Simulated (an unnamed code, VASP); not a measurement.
## Cross-check of ScAl3C3 between VASP and the unnamed code

Aim: how closely do two programs agree when they are given the same cell, functional and k mesh? The cell is taken from a series of runs on this material, whose earlier steps may have relaxed, scaled, displaced or heated it; both programs get it as it stands.

Calculated with the unnamed code; plane waves, with VASP 6.6.1 beside it; single point at PBEsol.

## (1) The structure

It takes space group P6_3/mmc (No. 194, hexagonal). The conventional cell has a = 3.355 Å, b = 3.355 Å, c = 16.776 Å, α = 90.00°, β = 90.00°, γ = 120.00°. Nearest to Sc lie 6 C at 2.43 Å. Al has 3 C at 1.94 Å nearest. Nearest to Al lie 4 C at 2.02 to 2.06 Å. Nearest to C lie 3 Al at 2.06 Å and 3 Sc at 2.43 Å. C has 5 Al at 1.94 to 2.02 Å nearest. Farther neighbours are not listed.

## (2) the unnamed code: single point, PBEsol

The unnamed code runs on its default PAW (the set named soft_2) files.

A single point gives forces, pressure and levels at one fixed geometry, so differences don't come from the geometry; what else differs is listed under the comparison.

Input file input.yaml:

```yaml
crystal:
  lattice:
    - [3.355, 0.0, 0.0]
    - [-1.6775, 2.9055152297, 0.0]
    - [0.0, 0.0, 16.776]
  atoms:
    - { symbol: Sc, position: [0.0, 0.0, 0.5] }
    - { symbol: Sc, position: [0.0, 0.0, 0.0] }
    - { symbol: Al, position: [0.6666666667, 0.3333333333, 0.25] }
    - { symbol: Al, position: [0.3333333333, 0.6666666667, 0.75] }
    - { symbol: Al, position: [0.6666666667, 0.3333333333, 0.8707] }
    - { symbol: Al, position: [0.3333333333, 0.6666666667, 0.3707] }
    - { symbol: Al, position: [0.6666666667, 0.3333333333, 0.6293] }
    - { symbol: Al, position: [0.3333333333, 0.6666666667, 0.1293] }
    - { symbol: C, position: [0.6666666667, 0.3333333333, 0.4124] }
    - { symbol: C, position: [0.3333333333, 0.6666666667, 0.9124] }
    - { symbol: C, position: [0.6666666667, 0.3333333333, 0.0876] }
    - { symbol: C, position: [0.3333333333, 0.6666666667, 0.5876] }
    - { symbol: C, position: [0.6666666667, 0.3333333333, 0.75] }
    - { symbol: C, position: [0.3333333333, 0.6666666667, 0.25] }
kpoints:
  mp_grid: { grid: [6, 6, 1] }
scf:
  occupations: { method: fermi_dirac, width: 0.02 }
hamiltonian:
  xc: pbesol
output:
  forces: true
  stress: true
  efg: { quadrupole_moments_barn: { Sc: -0.22, Al: 0.1466 } }
  write_density: true
  write_potential: true
  elf: true
  volumetric_format: npy
```

Command:

```console
$ dft run input.yaml --threads 4 --pin off --max-ram 8192MiB --backend cpu --events-out ev --progress --plain --runs-dir out
```

Numbers of over 12 decimals in the logs are rounded to 6 here.

The program printed:

```text
Engine: dft, aarch64-unknown-linux-gnu
Pseudopotentials: kind: paw
Pseudopotential: Sc, paw, valence charge 11, recommended cutoff 420 eV (normal), Sc.paw
Pseudopotential: Al, paw, valence charge 3, recommended cutoff 420 eV (normal), Al.paw
Pseudopotential: C, paw, valence charge 4, recommended cutoff 420 eV (normal), C.paw
Functional definition: PBEsol
  exchange = pbesol_x
  correlation = pbesol_c
Crystal: 14 atoms, lattice volume = 163.533 Å³
Basis set: ecut = 420 eV, 3237 PW (Γ), exchange–correlation on 48×48×240 points (8 copies of the dense FFT grid, shifted against one another)
Bands: 46, of which v1, the nominal top of the filled ones, is band 32 counted from 1 (31 counted from 0)
Symmetry: 24 space group operations
Space group: P63/mmc (ITA 194), of the structure as read, at distance tolerance 5.5e-5 Å
k-points: 7 of 36
Non-local potential: Sc, projectors of the file, l = 0: 3, l = 1: 2, l = 2: 3, l = 3: 1
Non-local potential: Al, projectors of the file, l = 0: 2, l = 1: 2, l = 2: 1
Non-local potential: C, projectors of the file, l = 0: 2, l = 1: 2, l = 2: 1
PAW form: soft (Blöchl's): semilocal exchange-correlation on the pseudo side does not see the compensation charge
PAW frozen core: Sc, regenerated for the run's functional, and the local potential with it (the file was generated under x = pbe(κ = 0.804, μ = 0.219515), c = pbe(β = 0.066725))
PAW frozen core: Al, regenerated for the run's functional, and the local potential with it (the file was generated under x = pbe(κ = 0.804, μ = 0.219515), c = pbe(β = 0.066725))
PAW frozen core: C, regenerated for the run's functional, and the local potential with it (the file was generated under x = pbe(κ = 0.804, μ = 0.219515), c = pbe(β = 0.066725))
PAW one-centre angular grid: Sc, 590 points (default); XC on 64 Gauss nodes
PAW one-centre angular grid: Al, 110 points (default); XC on 64 Gauss nodes
PAW one-centre angular grid: C, 110 points (default); XC on 64 Gauss nodes
Initial density: superposition of atomic densities (neutral atoms: chi_scale 0, normalization atom), corrected by the library's trained network
Initial wavefunctions: pseudopotential atomic-orbital guess
Functional: x = pbesol(κ = 0.804, μ = 0.123457), c = pbesol(β = 0.046)
SCF iter   1: F=—  HF=-8855.322225 eV  |F-HF|=—  |Δ(HF+E_count)|=         —  Δρ=6.91e-3  dr2=1.13e-1  ethr=1.77e-3  ⟨swp⟩=6.1  Hψ=1456  notcnv=0  defer=7
preconditioner: auto → Resta (q_TF=auto, 2.333 Å⁻¹)  ε∞=6.3  [insulator: Δε(μ)=0.231 eV  Ē_g=8.715 eV  σ=0.020 eV  W_gap=0.67  n_scr=42 (ndim 8)  ℏωp=20.1 eV  f_vac=0.000  D(μ)=1.85/eV (n_scr^D=6)  ε∞_Penn≈6.3]
SCF iter   2: F=—  HF=-8855.296706 eV  |F-HF|=—  |Δ(HF+E_count)|=   2.55e-2  Δρ=2.47e-3  dr2=1.62e-2  ethr=1.77e-4  ⟨swp⟩=3.0  Hψ=566  notcnv=0  defer=44
SCF iter   3: F=—  HF=-8855.293383 eV  |F-HF|=—  |Δ(HF+E_count)|=   3.32e-3  Δρ=4.83e-4  dr2=5.11e-4  ethr=2.53e-5  ⟨swp⟩=2.0  Hψ=468  notcnv=0  defer=46
SCF iter   4: F=—  HF=-8855.293347 eV  |F-HF|=—  |Δ(HF+E_count)|=   3.55e-5  Δρ=6.13e-5  dr2=1.74e-5  ethr=7.98e-7  ⟨swp⟩=2.0  Hψ=346  notcnv=0  defer=46
SCF iter   5: F=—  HF=-8855.293413 eV  |F-HF|=—  |Δ(HF+E_count)|=   6.59e-5  Δρ=2.41e-5  dr2=1.38e-6  ethr=2.71e-8  ⟨swp⟩=2.0  Hψ=385  notcnv=0  defer=46
SCF iter   6: F=-8855.293413 eV  HF=-8855.293413 eV  |F-HF|=1.00e-8  |Δ(HF+E_count)|=   5.24e-8  Δρ=3.61e-6  dr2=3.44e-8  ethr=1.56e-10  ⟨swp⟩=12.3  Hψ=2113  notcnv=0
SCF 1 converged in 6 iterations: F = -8855.293413 eV  dr2 = 3.44e-8
  greatest PAW one-centre occupation: 0.998 electrons in one spin orbital (limit 2), on the Sc atom at site 1 (counted from 0), in its partial waves of l = 0
SCF converged after 6 iterations
Free energy (F): -8855.293413 eV
Harris-Foulkes:  -8855.293413 eV  (|F-HF|=1.00e-8)
Internal energy: -8855.291098 eV  (E = F + TS)
E sigma→0 (E₀):  -8855.292256 eV
Entropy (-TS):   -0.002315 eV (-0.165 meV/atom)
Fermi energy:    9.716892 eV
--- Per-component energies (eV) ---
  E_band       = -157.717722
  E_kinetic    = 1209.858146
  E_local      = -2859.269433  (includes V_loc(G=0)·N_el)
  E_nonlocal   = 383.040908
  E_hartree    = 1100.402263
  E_xc         = -739.693012
  E_vxc        = -801.748260  (∫ρ·V_xc dr)
  E_paw        = -5162.335906  (= ΣΔE_a)
  E_vpaw       = -290.400377  (= ΣTr[D̂ρ^β])
  E_aug_tail   = 0.000043  (compensation charges beyond the density's cutoff)
  E_ewald      = -2787.793593
  E_core_change = 0.499487  (= ΣΔE_core)
  E_smearing   = -0.002315  (= −TS)
  E_closure    = -0.000000  (closes the sum)
  Σ components = -8855.293413   (vs F -8855.293413, Δ=0.00e0)
--- Forces (eV/Å), atoms counted from 1 ---
  atom   1  Sc     0.00000000    -0.00000000     0.00000000
  atom   2  Sc     0.00000000    -0.00000000    -0.00000000
  atom   3  Al    -0.00000000     0.00000000     0.00000000
  atom   4  Al     0.00000000    -0.00000000     0.00000000
  atom   5  Al    -0.00000000     0.00000000     0.03362801
  atom   6  Al    -0.00000000    -0.00000000     0.03362801
  atom   7  Al    -0.00000000     0.00000000    -0.03362801
  atom   8  Al    -0.00000000    -0.00000000    -0.03362801
  atom   9  C      0.00000000     0.00000000     0.28312332
  atom  10  C      0.00000000    -0.00000000     0.28312332
  atom  11  C     -0.00000000     0.00000000    -0.28312332
  atom  12  C      0.00000000    -0.00000000    -0.28312332
  atom  13  C      0.00000000    -0.00000000     0.00000000
  atom  14  C      0.00000000     0.00000000     0.00000000
  max |Σ_I F_I| component: 1.85e-17 eV/Å
--- Stress (GPa, compression-positive) ---
       -1.969590       0.000000       0.000000
        0.000000      -1.969590       0.000000
        0.000000       0.000000      -3.486562
  P = ⅓ Tr σ = -2.4752 GPa (-24.752 kbar)
--- PAW observables at the nuclei: V_zz in 10²¹ V/m², potentials from the cell's mean, atoms counted from 1 ---
  atom   1  Sc V_zz =    +0.081473   η = 0.0000   by run symmetry: allowed   C_q = -0.4334 MHz
            electrostatic potential = -2370.130786 V   contact ρ = none
  atom   2  Sc V_zz =    +0.081473   η = 0.0000   by run symmetry: allowed   C_q = -0.4334 MHz
            electrostatic potential = -2370.130786 V   contact ρ = none
  atom   3  Al V_zz =    +7.347272   η = 0.0000   by run symmetry: allowed   C_q = +26.0444 MHz
            electrostatic potential = -1232.044593 V   contact ρ = none
  atom   4  Al V_zz =    +7.347272   η = 0.0000   by run symmetry: allowed   C_q = +26.0444 MHz
            electrostatic potential = -1232.044593 V   contact ρ = none
  atom   5  Al V_zz =    -0.164084   η = 0.0000   by run symmetry: allowed   C_q = -0.5816 MHz
            electrostatic potential = -1231.841844 V   contact ρ = none
  atom   6  Al V_zz =    -0.164084   η = 0.0000   by run symmetry: allowed   C_q = -0.5816 MHz
            electrostatic potential = -1231.841844 V   contact ρ = none
  atom   7  Al V_zz =    -0.164084   η = 0.0000   by run symmetry: allowed   C_q = -0.5816 MHz
            electrostatic potential = -1231.841844 V   contact ρ = none
  atom   8  Al V_zz =    -0.164084   η = 0.0000   by run symmetry: allowed   C_q = -0.5816 MHz
            electrostatic potential = -1231.841844 V   contact ρ = none
  atom   9  C  V_zz =    +0.264522   η = 0.0000   by run symmetry: allowed
            electrostatic potential = -417.675827 V   contact ρ = none
  atom  10  C  V_zz =    +0.264522   η = 0.0000   by run symmetry: allowed
            electrostatic potential = -417.675827 V   contact ρ = none
  atom  11  C  V_zz =    +0.264522   η = 0.0000   by run symmetry: allowed
            electrostatic potential = -417.675827 V   contact ρ = none
  atom  12  C  V_zz =    +0.264522   η = 0.0000   by run symmetry: allowed
            electrostatic potential = -417.675827 V   contact ρ = none
  atom  13  C  V_zz =    +1.136976   η = 0.0000   by run symmetry: allowed
            electrostatic potential = -418.338769 V   contact ρ = none
  atom  14  C  V_zz =    +1.136976   η = 0.0000   by run symmetry: allowed
            electrostatic potential = -418.338769 V   contact ρ = none
--- Band table (eV; the first three rows and the last of 7) ---
  k-point 0: bands = [... 28 lower, 9.2770, 9.4115, 9.4115, 9.7734, 11.4661, 11.7545, 11.7545, 11.7580, ... 10 higher]
  k-point 1: bands = [... 28 lower, 8.6202, 8.6589, 8.9521, 9.3076, 11.1729, 11.3070, 12.0997, 12.3536, ... 10 higher]
  k-point 2: bands = [... 28 lower, 8.0855, 8.3433, 8.4600, 8.5225, 10.1366, 10.4208, 12.1454, 12.6648, ... 10 higher]
  k-point 6: bands = [... 28 lower, 7.1345, 7.1345, 8.3318, 8.3318, 12.2387, 12.2387, 12.2429, 12.2429, ... 10 higher]
```

Wall time 1.6 s (4 threads of Arm Neoverse V2, shared host); peak memory 0.59 GiB.

The column dr2 measures how far the density is from self-consistency, as an energy; F and HF (Harris–Foulkes) agree once it is small.

The run ends at a pressure of -2.48 GPa, with forces up to 0.28 eV/Å.

[end of part 1 of 2]

[Lines on the potential files, build, host, timing and source positions are cut from VASP's logs without a mark.]

[Logs are printed without paths, hosts, clocks, repeated set-up lines and the standing remarks that a program may print on its own settings, such as how far it seeks lower states.]

[Hosts, paths, dates, database ids (printed as entryN), source tags and the programs' standing remarks are cut or masked in the printed files.]
